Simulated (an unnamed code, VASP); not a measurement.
# Cross-check of CuI between VASP and the unnamed code, part 4 of 4

Aim: how closely do two programs agree when they are given the same cell, functional and k mesh? The cell is taken from a series of runs on this material, whose earlier steps may have relaxed, scaled, displaced or heated it; both programs get it as it stands.

VASP 6.6.1 and the unnamed code.

So far. Step 5 (unnamed code: single point, LDA): The run ends at a pressure of -3.61 GPa, with forces up to 0.48 eV/Å. Step 6 (VASP: single point, LDA): The run ends at a pressure of -3.61 GPa, with forces up to 0.46 eV/Å.

### 8. VASP: single point, r2SCAN

Level of this step: r2SCAN; plane waves and PAW (Cu, I) (VASP).

A single point gives forces, pressure and levels at one fixed geometry, so differences don't come from the geometry; what else differs is listed under the comparison. The cell compared in this pair holds 97.55 Å³, against 110.39 Å³ for the pair before.

INCAR

```
SYSTEM = CuI
PREC = Accurate
ENCUT = 400
EDIFF = 1E-06
NELM = 100
ISMEAR = 0
SIGMA = 0.01
LREAL = .FALSE.
ALGO = Normal
METAGGA = R2SCAN
LASPH = .TRUE.
NBANDS = 24
LORBIT = 11
LWAVE = .FALSE.
LCHARG = .FALSE.
KPAR = 2
ISIF = 2
```

POSCAR

```
CuI
1.0
    4.0071397345      0.0000000000      0.0000000000
   -2.0035698672      3.4702848066      0.0000000000
    0.0000000000      0.0000000000      7.0147263177
Cu I
2 2
Direct
    0.6666666667      0.3333333333      0.5941847710
    0.3333333333      0.6666666667      0.4058152290
    0.3333333333      0.6666666667      0.7674405086
    0.6666666667      0.3333333333      0.2325594914
```

KPOINTS

```
Automatic mesh
0
Gamma
9 9 4
0 0 0
```

The projector-augmented-wave data sets are Cu and I (PBE family, release 64).

On the command line:

```sh
$ mpirun -np 2 vasp_std
```

Numbers of over 12 decimals in the logs are rounded to 6 here.

What it wrote:

```text
[banner, memory and clock lines left out]
running    2 mpi-ranks, on    1 nodes
[...]
|                                                                             |
|               ----> ADVICE to this user running VASP <----                  |
|                                                                             |
|     You enforced a specific xc type in the INCAR file but a different       |
|     [... a line on the potential file left out ...]
|     I HOPE YOU KNOW WHAT YOU ARE DOING!                                     |
|                                                                             |

 LDA part: xc-table for (None), standard interpolation
 POSCAR, INCAR and KPOINTS ok, starting setup
[...]
entering main loop
       N       E                     dE             d eps       ncg     rms          rms(c)
DAV:   1     0.191422789707E+03    0.19142E+03   -0.13616E+04  2064   0.143E+03
DAV:   2    -0.557321520772E+02   -0.24715E+03   -0.23775E+03  2064   0.315E+02
DAV:   3    -0.770798384881E+02   -0.21348E+02   -0.20798E+02  2832   0.115E+02
DAV:   4    -0.779392651569E+02   -0.85943E+00   -0.85836E+00  2496   0.215E+01
[...]
DAV:  13    -0.714742112412E+02    0.58078E-05   -0.27070E-05  3376   0.116E-01    0.194E-02
DAV:  14    -0.714742151187E+02   -0.38775E-05   -0.26913E-05  3208   0.122E-01    0.613E-03
DAV:  15    -0.714742146371E+02    0.48161E-06   -0.69231E-06  2632   0.428E-02
   1 F= -.71474215E+02 E0= -.71474215E+02  d E =-.226160E-39
```

Parts of OUTCAR (step 8):

```text
  Total        2.6649140      2.6649140      2.9230188      0.0000000      0.0000000     -0.0000000
  in kB       43.7706956     43.7706956     48.0100168      0.0000000      0.0000000     -0.0000000
  external PRESSURE =      45.1838026 kB  Pullay stress =       0.0000000 kB

 POSITION                                       TOTAL-FORCE (eV/Angst)
 -----------------------------------------------------------------------------------
      2.00357      1.15676      4.16804         0.000000     -0.000000      0.045118
     -0.00000      2.31352      2.84668        -0.000000      0.000000     -0.045118
     -0.00000      2.31352      5.38339        -0.000000     -0.000000      0.433098
      2.00357      1.15676      1.63134        -0.000000     -0.000000     -0.433098
 -----------------------------------------------------------------------------------
    total drift:                               -0.000000      0.000000     -0.000000

  FREE ENERGIE OF THE ION-ELECTRON SYSTEM (eV)
  ---------------------------------------------------
  free  energy   TOTEN  =       -71.4742146371 eV

  energy  without entropy=      -71.4742146371  energy(sigma->0) =      -71.47421464

[... 1 part as in an earlier step ...]

[... 2 further parts left out ...]
[key lines of the parts left out:]
E-fermi :   5.4553
```

The run ends at a pressure of 4.52 GPa, with forces up to 0.43 eV/Å.

### 9. The unnamed code: single point, r2SCAN

The same cell, functional, mesh and smearing now go to the unnamed code, which takes its cutoff from its data sets.

The cell is taken from a series of runs on this material, whose earlier steps may have relaxed, scaled, displaced or heated it; both programs get it as it stands.

input.yaml

```yaml
crystal:
  lattice:
    - [4.0071397345, 0.0, 0.0]
    - [-2.0035698672, 3.4702848066, 0.0]
    - [0.0, 0.0, 7.0147263177]
  atoms:
    - { symbol: Cu, position: [0.6666666667, 0.3333333333, 0.594184771] }
    - { symbol: Cu, position: [0.3333333333, 0.6666666667, 0.405815229] }
    - { symbol: I, position: [0.3333333333, 0.6666666667, 0.7674405086] }
    - { symbol: I, position: [0.6666666667, 0.3333333333, 0.2325594914] }
kpoints:
  mp_grid: { grid: [9, 9, 4] }
hamiltonian:
  xc: r2scan
scf:
  occupations: { method: gaussian, width: 0.01 }
output:
  forces: true
  stress: true
  eigenvalues: true
  populations: true
  write_density: true
  write_potential: true
  elf: true
  volumetric_format: npy
```

On the command line:

```sh
$ dft run input.yaml --threads 2 --pin off --max-ram 5120MiB --backend cpu --events-out ev --progress --plain --runs-dir out
```

What it wrote:

```text
[...]
Crystal: 4 atoms, lattice volume = 97.546 Å³
Basis set: ecut = 500 eV, 2527 PW (Γ), exchange–correlation on 120×120×216 points (64 copies of the dense FFT grid, shifted against one another)
Bands: 44, of which v1, the nominal top of the filled ones, is band 36 counted from 1 (35 counted from 0)
Symmetry: 12 space group operations
[...]
k-points: 43 of 324
[...]
k-point 2: bands = [... 32 lower, 9.2411, 9.2411, 9.4340, 9.4340, 13.3749, 13.3887, 14.5308, 15.4727, ... 4 higher]
  k-point 42: bands = [... 32 lower, 7.8438, 8.3857, 8.3857, 8.7028, 13.1645, 13.1645, 13.8900, 15.7220, ... 4 higher]
--- Löwdin populations: 4 sites ---
  site symbol       q [e]
     0     Cu     18.5262
     1     Cu     18.5262
     2      I     17.2730
     3      I     17.2730
  spilling = 0.005579 (of n_electrons = 72.000000)
[key lines of the parts left out:]
SCF converged after 8 iterations
Free energy (F): -28319.192798 eV
Fermi energy:    10.729483 eV
P = ⅓ Tr σ = 4.7275 GPa (47.275 kbar)
```

It took 9.3 s on 2 threads of Intel Xeon Platinum 8488C (Sapphire Rapids), shared host; peak memory 0.73 GiB.

The run ends at a pressure of 4.73 GPa, with forces up to 0.43 eV/Å.

### 10. Comparison

What differs besides the data sets and the points named for the pairs above, as far as they apply: VASP keeps PBE cores, the unnamed code makes them for the functional; the cutoff is 500 eV in the unnamed code and 400 eV in VASP. Total energies have different zeros and are not compared.

The two programs side by side:

```csv
quantity,unnamed code,VASP,difference
pressure (GPa),4.73,4.52,+0.21
gap on the k mesh (eV),2.256,2.252,+0.005
```

Forces (eV/Å; atoms numbered as in POSCAR):

```csv
atom,"unnamed code x, y, z","VASP x, y, z"
Cu1,"0.000, 0.000, 0.049","0.000, 0.000, 0.045"
Cu2,"0.000, 0.000, -0.049","0.000, 0.000, -0.045"
I3,"0.000, 0.000, 0.428","0.000, 0.000, 0.433"
I4,"0.000, 0.000, -0.428","0.000, 0.000, -0.433"
```

The forces differ by 2.4 meV/Å r.m.s., which is 1.4 % of the r.m.s. force of 0.18 eV/Å (both taken over all components). A gap on the mesh is an upper bound, since the band edges may lie between its points.

### 11. Outcome

| Item | Value |
| --- | --- |
| r.m.s. difference of the optical zone-centre modes, each program's sorted by frequency (zone-centre phonons, LDA) | 0.53 cm⁻¹ |
| difference in optical mode 3 to 4 (zone-centre phonons, LDA) | -0.6 % |
| r.m.s. force difference (single point, LDA) | 8.9 meV/Å |
| r.m.s. force difference (single point, r2SCAN) | 2.4 meV/Å |

In words: The r.m.s. force difference is 8.9 meV/Å (single point, LDA), within the 12 meV/Å picked in this series as the mark of a large difference. Among the rows given in per cent, the largest difference of the zone-centre phonons, LDA pair is in optical mode 3 to 4, -0.6 %. How closely two codes agree says nothing of how well the functional describes the real material.

[Lines on the potential files, build, host, timing and source positions are cut from VASP's logs without a mark.]

[Logs are printed without paths, hosts, clocks, repeated set-up lines and the standing remarks that a program may print on its own settings, such as how far it seeks lower states.]

[Hosts, paths, dates, database ids (printed as entryN), source tags and the programs' standing remarks are cut or masked in the printed files.]
